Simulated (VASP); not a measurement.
# Band-edge properties of CdCl2 (P-4m2), part 6 of 10

Aim: the gap of CdCl2, the masses at its band edges and their response to strain. The start is a computed cell from the Materials Project.

VASP 6.6.1, plane waves and PAW; the level of theory is named at each step.

So far, least gap on mesh and path (eV): step 3 (bands on a dense mesh, PBEsol) 2.99; step 5 (bands with spin-orbit coupling, PBEsol, spin-orbit coupling) 2.96; step 8 (bands on the mesh of the strain series, PBEsol) 2.99.

### 9. Strained cell, atoms relaxed, strain hydrostatic -0.5 %

Level of this step: PBEsol; plane waves and PAW (Cd, Cl) (VASP).

Strain can move atoms inside the cell where symmetry leaves them free, so a relaxation comes before the gap is read.

INCAR reads:

```
SYSTEM = CdCl2
PREC = Accurate
ENCUT = 400
EDIFF = 1E-06
NELM = 100
ISMEAR = 0
SIGMA = 0.02
LREAL = .FALSE.
ALGO = Normal
GGA = PS
NBANDS = 19
LORBIT = 11
LWAVE = .FALSE.
LCHARG = .FALSE.
KPAR = 4
IBRION = 2
NSW = 30
ISIF = 2
EDIFFG = -0.003
```

POSCAR reads:

```
CdCl2
1.0
    4.0566906200      0.0000000000      0.0000000000
    0.0000000000      4.0566906200      0.0000000000
    0.0000000000      0.0000000000      5.3198232200
Cd Cl
1 2
Direct
    0.5000000000      0.5000000000      0.5000000000
    0.0000000000      0.5000000000      0.2354569280
    0.5000000000      0.0000000000      0.7645430720
```

KPOINTS reads:

```
Automatic mesh
0
Gamma
8 8 6
0 0 0
```

PAW data sets: Cd and Cl (PBE family, release 64).

On the command line:

```console
$ mpirun -np 4 vasp_std
```

The program printed:

```text
[... set-up lines as in an earlier step ...]
 entering main loop
       N       E                     dE             d eps       ncg     rms          rms(c)
DAV:   1     0.158288918990E+03    0.15829E+03   -0.10828E+04  2296   0.983E+02
DAV:   2     0.103492053287E+01   -0.15725E+03   -0.15355E+03  2783   0.263E+02
DAV:   3    -0.872345294011E+01   -0.97584E+01   -0.97293E+01  2654   0.673E+01
DAV:   4    -0.882988725233E+01   -0.10643E+00   -0.10640E+00  2755   0.753E+00
DAV:   5    -0.883151731928E+01   -0.16301E-02   -0.16300E-02  2776   0.895E-01    0.829E+00
DAV:   6    -0.821967276954E+01    0.61184E+00   -0.10906E+00  2898   0.153E+01    0.678E+00
DAV:   7    -0.816546673963E+01    0.54206E-01   -0.41555E-01  2589   0.482E+00    0.324E+00
DAV:   8    -0.816232470240E+01    0.31420E-02   -0.94171E-02  2864   0.364E+00    0.625E-01
DAV:   9    -0.816019263995E+01    0.21321E-02   -0.13746E-02  2612   0.169E+00    0.206E-01
DAV:  10    -0.816057338158E+01   -0.38074E-03   -0.15710E-03  2548   0.296E-01    0.666E-02
DAV:  11    -0.816062992492E+01   -0.56543E-04   -0.71680E-05  2871   0.767E-02    0.342E-02
DAV:  12    -0.816068739746E+01   -0.57473E-04   -0.63431E-05  2457   0.627E-02    0.581E-03
DAV:  13    -0.816068947856E+01   -0.20811E-05   -0.42943E-06  2972   0.217E-02    0.696E-03
DAV:  14    -0.816069038847E+01   -0.90991E-06   -0.11767E-06  2027   0.721E-03
   1 F= -.81606904E+01 E0= -.81606904E+01  d E =-.816069E+01
 curvature:   0.00 expect dE= 0.000E+00 dE for cont linesearch  0.000E+00
 trial: gam= 0.00000 g(F)=  0.979E-03 g(S)=  0.000E+00 ort = 0.000E+00 (trialstep = 0.100E+01)
 search vector abs. value=  0.979E-03
 bond charge predicted
       N       E                     dE             d eps       ncg     rms          rms(c)
DAV:   1    -0.816125200639E+01   -0.56253E-03   -0.87259E-02  2301   0.140E+00    0.164E-01
DAV:   2    -0.816154198603E+01   -0.28998E-03   -0.31861E-03  2644   0.345E-01    0.655E-02
DAV:   3    -0.816153290918E+01    0.90769E-05   -0.27494E-05  2892   0.383E-02    0.434E-02
DAV:   4    -0.816152896048E+01    0.39487E-05   -0.48327E-05  2537   0.378E-02    0.119E-02
DAV:   5    -0.816152937312E+01   -0.41264E-06   -0.73544E-06  2484   0.153E-02
   2 F= -.81615294E+01 E0= -.81615294E+01  d E =-.838985E-03
 trial-energy change:   -0.000839  1 .order   -0.000838   -0.000979   -0.000697
 step:   3.4811(harm=  3.4811)  dis= 0.01691  next Energy=    -8.162394 (dE=-0.170E-02)
 bond charge predicted
       N       E                     dE             d eps       ncg     rms          rms(c)
DAV:   1    -0.816068821578E+01    0.84074E-03   -0.53808E-01  2295   0.348E+00    0.397E-01
DAV:   2    -0.816248567961E+01   -0.17975E-02   -0.19787E-02  2629   0.858E-01    0.163E-01
DAV:   3    -0.816243321610E+01    0.52464E-04   -0.17024E-04  2865   0.956E-02    0.108E-01
DAV:   4    -0.816241046058E+01    0.22756E-04   -0.28292E-04  2522   0.917E-02    0.300E-02
DAV:   5    -0.816241268446E+01   -0.22239E-05   -0.42892E-05  2496   0.370E-02    0.149E-02
DAV:   6    -0.816240846686E+01    0.42176E-05   -0.43237E-06  2277   0.124E-02    0.102E-02
DAV:   7    -0.816240673353E+01    0.17333E-05   -0.12785E-05  2462   0.189E-02    0.176E-02
DAV:   8    -0.816240687611E+01   -0.14259E-06   -0.14421E-06  1889   0.714E-03
   3 F= -.81624069E+01 E0= -.81624069E+01  d E =-.171649E-02
 curvature:  -1.74 expect dE=-0.425E-06 dE for cont linesearch -0.425E-06
 trial: gam=-0.01555 g(F)=  0.244E-06 g(S)=  0.000E+00 ort = 0.155E-04 (trialstep = 0.150E+01)
 search vector abs. value=  0.161E-09
 reached required accuracy - stopping structural energy minimisation
```

Wall time 21 s (4 MPI ranks of Intel Xeon Platinum 8488C (Sapphire Rapids), shared host); peak memory 0.81 GiB.

OUTCAR, selected parts (step 9):

```text
   ENCUT  =  400.0 eV  29.40 Ry    5.42 a.u.   6.62  6.62  8.68*2*pi/ulx,y,z

   NELECT =      26.0000    total number of electrons

 E-fermi :  -1.2463

 k-point     1 :       0.0000    0.0000    0.0000
  band No.  band energies     occupation
    ...
      9      -2.7505      2.00000
     10      -2.7505      2.00000
     11      -1.4741      2.00000
     12      -1.3993      2.00000
     13      -1.3993      2.00000
     14       1.5720      0.00000
     15       4.5334      0.00000
     16       6.7950      0.00000
     17       8.2027      0.00000
     18       8.2027      0.00000
    ...

  Total       -0.2605796     -0.2605796     -0.0617872      0.0000000      0.0000000      0.0000000
  in kB       -4.7688105     -4.7688105     -1.1307545      0.0000000      0.0000000      0.0000000
  external PRESSURE =      -3.5561251 kB  Pullay stress =       0.0000000 kB

 POSITION                                       TOTAL-FORCE (eV/Angst)
 -----------------------------------------------------------------------------------
      2.02835      2.02835      2.65991         0.000000      0.000000      0.000000
      0.00000      2.02835      1.23568         0.000000      0.000000     -0.001592
      2.02835      0.00000      4.08415         0.000000      0.000000      0.001592
 -----------------------------------------------------------------------------------
    total drift:                                0.000000      0.000000      0.000000

  FREE ENERGIE OF THE ION-ELECTRON SYSTEM (eV)
  ---------------------------------------------------
  free  energy   TOTEN  =        -8.1624068761 eV

  energy  without entropy=       -8.1624068761  energy(sigma->0) =       -8.16240688

[... 5 parts as in an earlier step ...]

[... 12 further parts left out ...]
```

CONTCAR:

```
CdCl2
   1.00000000000000
     4.0566906200000004    0.0000000000000000    0.0000000000000000
     0.0000000000000000    4.0566906200000004    0.0000000000000000
     0.0000000000000000    0.0000000000000000    5.3198232200000000
  Cd              Cl
     1     2
Direct
     0.5000000000000000    0.5000000000000000    0.5000000000000000
     0.0000000000000000    0.5000000000000000    0.2322778432617276
     0.5000000000000000    0.0000000000000000    0.7677221567382724
```

Relaxation path:

```tsv
step	energy less that of the first step (eV)	largest force (eV/Å)
1	0.0000	0.1007
2	-0.0008	0.0718
3	-0.0017	0.0016
```

The atoms that moved most (Å):

```tsv
atom	dx	dy	dz	length
Cl2	0.000	0.000	-0.017	0.017
Cl3	0.000	0.000	0.017	0.017
```

Final coordinates:

```xyz
3
Lattice="4.0567 0.0000 0.0000 0.0000 4.0567 0.0000 0.0000 0.0000 5.3198" Properties=species:S:1:pos:R:3 pbc="T T T"
Cd    2.0283    2.0283    2.6599
Cl    0.0000    2.0283    1.2357
Cl    2.0283    0.0000    4.0841
```

This step gave:

| Quantity | Value |
| --- | --- |
| SCF cycles | 27 |
| bands | 19 |
| free energy (TOTEN) | -8.162 eV |
| Fermi energy | -1.246 eV |
| pressure | -0.3556 GPa |
| gap on the k-mesh | 2.971 eV |
| least direct gap on the k-mesh | 2.971 eV |

The relaxation ends 0.6 meV an atom lower, with a largest force of 0.0016 eV/Å.

### 10. Bands of the strained cell, strain hydrostatic -0.5 %

The gap is read at the strained, relaxed geometry.

Changes to INCAR since step 9:

```diff
@@ -10,3 +10,3 @@
 GGA = PS
-NBANDS = 19
+NBANDS = 26
 LORBIT = 11
@@ -15,5 +15,2 @@
 KPAR = 4
-IBRION = 2
-NSW = 30
 ISIF = 2
-EDIFFG = -0.003
```

POSCAR reads:

```
CdCl2
1.0
    4.0566906200      0.0000000000      0.0000000000
    0.0000000000      4.0566906200      0.0000000000
    0.0000000000      0.0000000000      5.3198232200
Cd Cl
1 2
Direct
    0.5000000000      0.5000000000      0.5000000000
    0.0000000000      0.5000000000      0.2322778433
    0.5000000000      0.0000000000      0.7677221567
```

KPOINTS is that of step 9.

KPOINTS_OPT reads:

```
Line mode
16
Line-mode
Reciprocal
  0.00000000   0.00000000   0.00000000 GAMMA
  0.00000000   0.50000000   0.00000000 X

  0.00000000   0.50000000   0.00000000 X
  0.50000000   0.50000000   0.00000000 M

  0.50000000   0.50000000   0.00000000 M
  0.00000000   0.00000000   0.00000000 GAMMA

  0.00000000   0.00000000   0.00000000 GAMMA
  0.00000000   0.00000000   0.50000000 Z

  0.00000000   0.00000000   0.50000000 Z
  0.00000000   0.50000000   0.50000000 R

  0.00000000   0.50000000   0.50000000 R
  0.50000000   0.50000000   0.50000000 A

  0.50000000   0.50000000   0.50000000 A
  0.00000000   0.00000000   0.50000000 Z

  0.00000000   0.50000000   0.00000000 X
  0.00000000   0.50000000   0.50000000 R

  0.50000000   0.50000000   0.00000000 M
  0.50000000   0.50000000   0.50000000 A
```

On the command line:

```console
$ mpirun -np 4 vasp_std
```

The program printed:

```text
[... set-up lines as in an earlier step ...]
 entering main loop
       N       E                     dE             d eps       ncg     rms          rms(c)
DAV:   1     0.156088996567E+03    0.15609E+03   -0.10402E+04  3128   0.720E+02
DAV:   2     0.574837290290E+00   -0.15551E+03   -0.14883E+03  3780   0.209E+02
DAV:   3    -0.875302860961E+01   -0.93279E+01   -0.92873E+01  3834   0.525E+01
DAV:   4    -0.883909257028E+01   -0.86064E-01   -0.86040E-01  3864   0.523E+00
DAV:   5    -0.884039803446E+01   -0.13055E-02   -0.13054E-02  3996   0.639E-01    0.808E+00
DAV:   6    -0.822361014633E+01    0.61679E+00   -0.76693E-01  3902   0.111E+01    0.668E+00
DAV:   7    -0.816738646456E+01    0.56224E-01   -0.32235E-01  3850   0.332E+00    0.323E+00
DAV:   8    -0.816338724616E+01    0.39992E-02   -0.71994E-02  3826   0.239E+00    0.581E-01
DAV:   9    -0.816202181986E+01    0.13654E-02   -0.95230E-03  3782   0.115E+00    0.216E-01
DAV:  10    -0.816227895416E+01   -0.25713E-03   -0.13566E-03  3630   0.266E-01    0.653E-02
DAV:  11    -0.816236968135E+01   -0.90727E-04   -0.12800E-04  3702   0.668E-02    0.326E-02
DAV:  12    -0.816240269708E+01   -0.33016E-04   -0.33293E-05  3384   0.298E-02    0.662E-03
DAV:  13    -0.816240606578E+01   -0.33687E-05   -0.43572E-06  3802   0.151E-02    0.693E-03
DAV:  14    -0.816240685680E+01   -0.79102E-06   -0.85564E-07  2910   0.512E-03
   1 F= -.81624069E+01 E0= -.81624069E+01  d E =-.520993E-26
 Start KPOINTS_OPT (optional k-point list driver)
k-point batch [1-60\144]
       N       E                     dE             ncg
DAV:   1    -0.389632402384E+03   -0.23927E+05     3136
DAV:   2    -0.948404130690E+04   -0.90944E+04     3814
DAV:   3    -0.100136413747E+05   -0.52960E+03     3898
DAV:   4    -0.100184316602E+05   -0.47903E+01     3764
DAV:   5    -0.100185047059E+05   -0.73046E-01     3934
DAV:   6    -0.100185061745E+05   -0.14686E-02     3820
DAV:   7    -0.100185062074E+05   -0.32937E-04     3900
DAV:   8    -0.100185062081E+05   -0.65629E-06     2780
[...]
k-point batch [121-144\144]
       N       E                     dE             ncg
DAV:   1     0.232459802394E+05   -0.18114E+05     1248
DAV:   2     0.197046300011E+05   -0.35414E+04     1516
DAV:   3     0.195074173288E+05   -0.19721E+03     1538
DAV:   4     0.195056094783E+05   -0.18079E+01     1670
DAV:   5     0.195055810065E+05   -0.28472E-01     1560
DAV:   6     0.195055804252E+05   -0.58127E-03     1662
DAV:   7     0.195055804121E+05   -0.13134E-04     1532
DAV:   8     0.195055804118E+05   -0.27299E-06     1336
```

It took 30 s on 4 MPI ranks; peak memory 1 GiB.

OUTCAR, selected parts (step 10):

```text
   NELECT =      26.0000    total number of electrons

 E-fermi :  -1.2566

 k-point     1 :       0.0000    0.0000    0.0000
  band No.  band energies     occupation
    ...
      9      -2.7504      2.00000
     10      -2.7504      2.00000
     11      -1.4739      2.00000
     12      -1.3991      2.00000
     13      -1.3991      2.00000
     14       1.5719      0.00000
     15       4.5332      0.00000
     16       6.7951      0.00000
     17       8.2028      0.00000
     18       8.2028      0.00000
    ...

  Total       -0.2628552     -0.2628552     -0.0641276      0.0000000      0.0000000      0.0000000
  in kB       -4.8104544     -4.8104544     -1.1735850      0.0000000      0.0000000      0.0000000
  external PRESSURE =      -3.5981646 kB  Pullay stress =       0.0000000 kB

 POSITION                                       TOTAL-FORCE (eV/Angst)
 -----------------------------------------------------------------------------------
      2.02835      2.02835      2.65991         0.000000      0.000000      0.000000
      0.00000      2.02835      1.23568         0.000000     -0.000000     -0.001299
      2.02835      0.00000      4.08415         0.000000     -0.000000      0.001299
 -----------------------------------------------------------------------------------
    total drift:                                0.000000      0.000000      0.000000

  FREE ENERGIE OF THE ION-ELECTRON SYSTEM (eV)
  ---------------------------------------------------
  free  energy   TOTEN  =        -8.1624068568 eV

  energy  without entropy=       -8.1624068568  energy(sigma->0) =       -8.16240686

[... 8 parts as in an earlier step ...]

[... 9 further parts left out ...]
```

Numbers from this step:

```yaml
scf_cycles: 14
bands: 26
fermi_energy: -1.257 eV
pressure: -0.3598 GPa
least_gap_on_mesh_and_path: 2.971 eV
least_direct_gap_on_mesh_and_path: 2.971 eV
```

The electronic bands at the labelled points (eV, zero at the valence-band top; v1 is the highest filled band, c1 the lowest empty one):

```tsv
point	v4	v3	v2	v1	c1	c2	c3	c4
Γ	-1.35	-0.07	0.00	0.00	2.97	5.93	8.19	9.60
0.53 of the way	-1.12	-0.74	-0.46	-0.10	4.12	6.93	7.95	9.70
X	-1.06	-1.04	-0.88	-0.24	5.01	7.40	7.93	9.67
0.53 of the way	-1.39	-1.12	-1.09	-0.44	5.50	6.73	7.16	9.42
M	-1.31	-1.22	-1.22	-0.48	5.69	6.21	6.21	9.38
0.47 of the way	-1.55	-0.93	-0.69	-0.37	4.92	7.37	7.39	9.26
Γ	-1.35	-0.07	0.00	0.00	2.97	5.93	8.19	9.60
0.47 of the way	-1.24	-0.43	-0.13	-0.13	3.57	6.00	8.46	9.67
Z	-1.05	-0.82	-0.33	-0.33	4.43	5.85	9.20	9.66
0.47 of the way	-0.95	-0.52	-0.32	-0.29	4.49	6.79	8.25	9.32
R	-0.82	-0.41	-0.28	-0.24	4.29	7.35	8.54	8.81
0.47 of the way	-1.70	-0.75	-0.65	-0.40	5.31	7.73	7.98	9.35
A	-1.45	-1.45	-1.14	-0.73	6.21	7.58	7.58	10.05
0.47 of the way	-1.33	-1.10	-0.42	-0.26	5.24	7.86	8.22	8.26
Z	-1.05	-0.82	-0.33	-0.33	4.43	5.85	9.20	9.66
jump to X	-1.06	-1.04	-0.88	-0.24	5.01	7.40	7.93	9.67
0.47 of the way	-0.86	-0.74	-0.60	-0.24	4.67	7.42	8.19	9.22
R	-0.82	-0.41	-0.28	-0.24	4.29	7.35	8.54	8.81
jump to M	-1.31	-1.22	-1.22	-0.48	5.69	6.21	6.21	9.38
0.53 of the way	-1.35	-1.35	-1.23	-0.60	5.98	6.86	6.86	9.69
A	-1.45	-1.45	-1.14	-0.73	6.21	7.58	7.58	10.05
```

Of the projections kept (Cd, Cl), the largest for each band there; the rest of the weight can lie on other orbitals:

```tsv
point	v4	v3	v2	v1	c1	c2	c3	c4
Γ	Cl 0.86	Cl 0.89	Cl 0.91	Cl 0.91	Cd 0.53	Cd 0.87	Cd 0.88	Cd 0.81
X	Cl 0.93	Cl 0.83	Cl 0.80	Cl 0.97	Cd 0.54	Cl 0.68	Cd 0.66	Cd 0.83
M	Cl 0.90	Cl 0.91	Cl 0.91	Cl 1.00	Cd 0.66	Cd 0.70	Cd 0.70	Cd 0.70
Γ	Cl 0.86	Cl 0.89	Cl 0.91	Cl 0.91	Cd 0.53	Cd 0.87	Cd 0.88	Cd 0.81
Z	Cl 0.84	Cl 0.84	Cl 0.92	Cl 0.92	Cl 0.55	Cd 0.64	Cd 0.85	Cd 0.51
R	Cl 0.80	Cl 0.85	Cl 0.95	Cl 0.97	Cd 0.66	Cl 0.61	Cl 0.57	Cd 0.90
```

Between step 8 and this run (strain hydrostatic -0.5 %) the value for the least gap on mesh and path moves from 2.99 eV to 2.97 eV.

### 11. Strained cell, atoms relaxed, strain hydrostatic 0.5 %

Changes to INCAR since step 10:

```diff
@@ -10,3 +10,3 @@
 GGA = PS
-NBANDS = 26
+NBANDS = 19
 LORBIT = 11
@@ -15,2 +15,5 @@
 KPAR = 4
+IBRION = 2
+NSW = 30
 ISIF = 2
+EDIFFG = -0.003
```

POSCAR reads:

```
CdCl2
1.0
    4.0974613800      0.0000000000      0.0000000000
    0.0000000000      4.0974613800      0.0000000000
    0.0000000000      0.0000000000      5.3732887800
Cd Cl
1 2
Direct
    0.5000000000      0.5000000000      0.5000000000
    0.0000000000      0.5000000000      0.2354569280
    0.5000000000      0.0000000000      0.7645430720
```

KPOINTS is that of step 10.

On the command line:

```console
$ mpirun -np 4 vasp_std
```

The program printed:

```text
[... set-up lines as in an earlier step ...]
 entering main loop
       N       E                     dE             d eps       ncg     rms          rms(c)
DAV:   1     0.156969995872E+03    0.15697E+03   -0.10748E+04  2288   0.978E+02
DAV:   2     0.112116227263E+01   -0.15585E+03   -0.15152E+03  2757   0.261E+02
DAV:   3    -0.873884928825E+01   -0.98600E+01   -0.98282E+01  2641   0.674E+01
DAV:   4    -0.884972410237E+01   -0.11087E+00   -0.11084E+00  2804   0.765E+00
[...]
DAV:  13    -0.815666431895E+01   -0.15918E-05   -0.27172E-06  2846   0.160E-02    0.601E-03
DAV:  14    -0.815666533434E+01   -0.10154E-05   -0.11991E-06  2012   0.681E-03    0.303E-03
DAV:  15    -0.815666536781E+01   -0.33474E-07   -0.59673E-08  1554   0.205E-03
   1 F= -.81566654E+01 E0= -.81566654E+01  d E =-.815667E+01
[...]
N       E                     dE             d eps       ncg     rms          rms(c)
DAV:   1    -0.815717691139E+01   -0.51158E-03   -0.78081E-02  2301   0.131E+00    0.154E-01
[...]
DAV:   5    -0.815742727589E+01   -0.32048E-06   -0.69307E-06  2478   0.148E-02
   2 F= -.81574273E+01 E0= -.81574273E+01  d E =-.761908E-03
 trial-energy change:   -0.000762  1 .order   -0.000758   -0.000874   -0.000642
 step:   3.7685(harm=  3.7685)  dis= 0.01731  next Energy=    -8.158313 (dE=-0.165E-02)
[...]
N       E                     dE             d eps       ncg     rms          rms(c)
DAV:   1    -0.815640382774E+01    0.10231E-02   -0.59950E-01  2295   0.364E+00    0.432E-01
DAV:   2    -0.815841372008E+01   -0.20099E-02   -0.22083E-02  2633   0.903E-01    0.170E-01
DAV:   3    -0.815835910856E+01    0.54612E-04   -0.19136E-04  2877   0.100E-01    0.114E-01
DAV:   4    -0.815833769351E+01    0.21415E-04   -0.36606E-04  2527   0.103E-01    0.304E-02
DAV:   5    -0.815834003060E+01   -0.23371E-05   -0.54416E-05  2499   0.415E-02    0.164E-02
DAV:   6    -0.815833298262E+01    0.70480E-05   -0.82675E-06  2490   0.163E-02    0.118E-02
DAV:   7    -0.815833074017E+01    0.22425E-05   -0.19728E-05  2503   0.230E-02    0.226E-02
DAV:   8    -0.815833077180E+01   -0.31633E-07   -0.21947E-06  2270   0.871E-03
   3 F= -.81583308E+01 E0= -.81583308E+01  d E =-.166540E-02
[...]
reached required accuracy - stopping structural energy minimisation
```

Wall time 22 s (4 MPI ranks); peak memory 0.83 GiB.

From OUTCAR (step 11):

```text
  Total       -0.4805427     -0.4805427     -0.1572189      0.0000000      0.0000000      0.0000000
  in kB       -8.5343938     -8.5343938     -2.7921929      0.0000000      0.0000000      0.0000000
  external PRESSURE =      -6.6203268 kB  Pullay stress =       0.0000000 kB

 POSITION                                       TOTAL-FORCE (eV/Angst)
 -----------------------------------------------------------------------------------
      2.04873      2.04873      2.68664        -0.000000      0.000000      0.000000
      0.00000      2.04873      1.28248         0.000000     -0.000000      0.000684
      2.04873      0.00000      4.09081         0.000000     -0.000000     -0.000684
 -----------------------------------------------------------------------------------
    total drift:                                0.000000      0.000000      0.000000

  FREE ENERGIE OF THE ION-ELECTRON SYSTEM (eV)
  ---------------------------------------------------
  free  energy   TOTEN  =        -8.1583307718 eV

  energy  without entropy=       -8.1583307718  energy(sigma->0) =       -8.15833077

[... 2 parts as in an earlier step ...]

[... 2 further parts left out ...]
[key lines of the parts left out:]
E-fermi :  -1.5393
```

Step by step:

```tsv
step	energy less that of the first step (eV)	largest force (eV/Å)
1	0.0000	0.0952
2	-0.0008	0.0699
3	-0.0017	0.0007
```

The atoms that moved most (Å):

```tsv
atom	dx	dy	dz	length
Cl3	0.000	0.000	-0.017	0.017
Cl2	0.000	0.000	0.017	0.017
```

Final coordinates:

```cif
data_structure
_symmetry_space_group_name_H-M 'P 1'
_symmetry_Int_Tables_number 1
_cell_length_a 4.0975
_cell_length_b 4.0975
_cell_length_c 5.3733
_cell_angle_alpha 90.000
_cell_angle_beta 90.000
_cell_angle_gamma 90.000
_cell_volume 90.21
loop_
_atom_site_label
_atom_site_type_symbol
_atom_site_fract_x
_atom_site_fract_y
_atom_site_fract_z
_atom_site_occupancy
Cd1 Cd 0.50000 0.50000 0.50000 1
Cl2 Cl 0.00000 0.50000 0.23868 1
Cl3 Cl 0.50000 0.00000 0.76132 1
```

The relaxation ends 0.6 meV an atom lower, with a largest force of 6.8e-4 eV/Å.

[end of part 6 of 10]

[Lines on the potential files, build, host, timing and source positions are cut from VASP's logs without a mark.]

[Logs are printed without paths, hosts, clocks, repeated set-up lines and the standing remarks that a program may print on its own settings, such as how far it seeks lower states.]

[Hosts, paths, dates, database ids (printed as entryN), source tags and the programs' standing remarks are cut or masked in the printed files.]

[In band tables of VASP the shares of atoms and orbitals are scaled to a sum of 1 inside the atoms' spheres.]

[Gaps and slopes under strain along one axis are those of the sampled path and mesh points; where strain splits equal valleys, another of them can be the edge.]
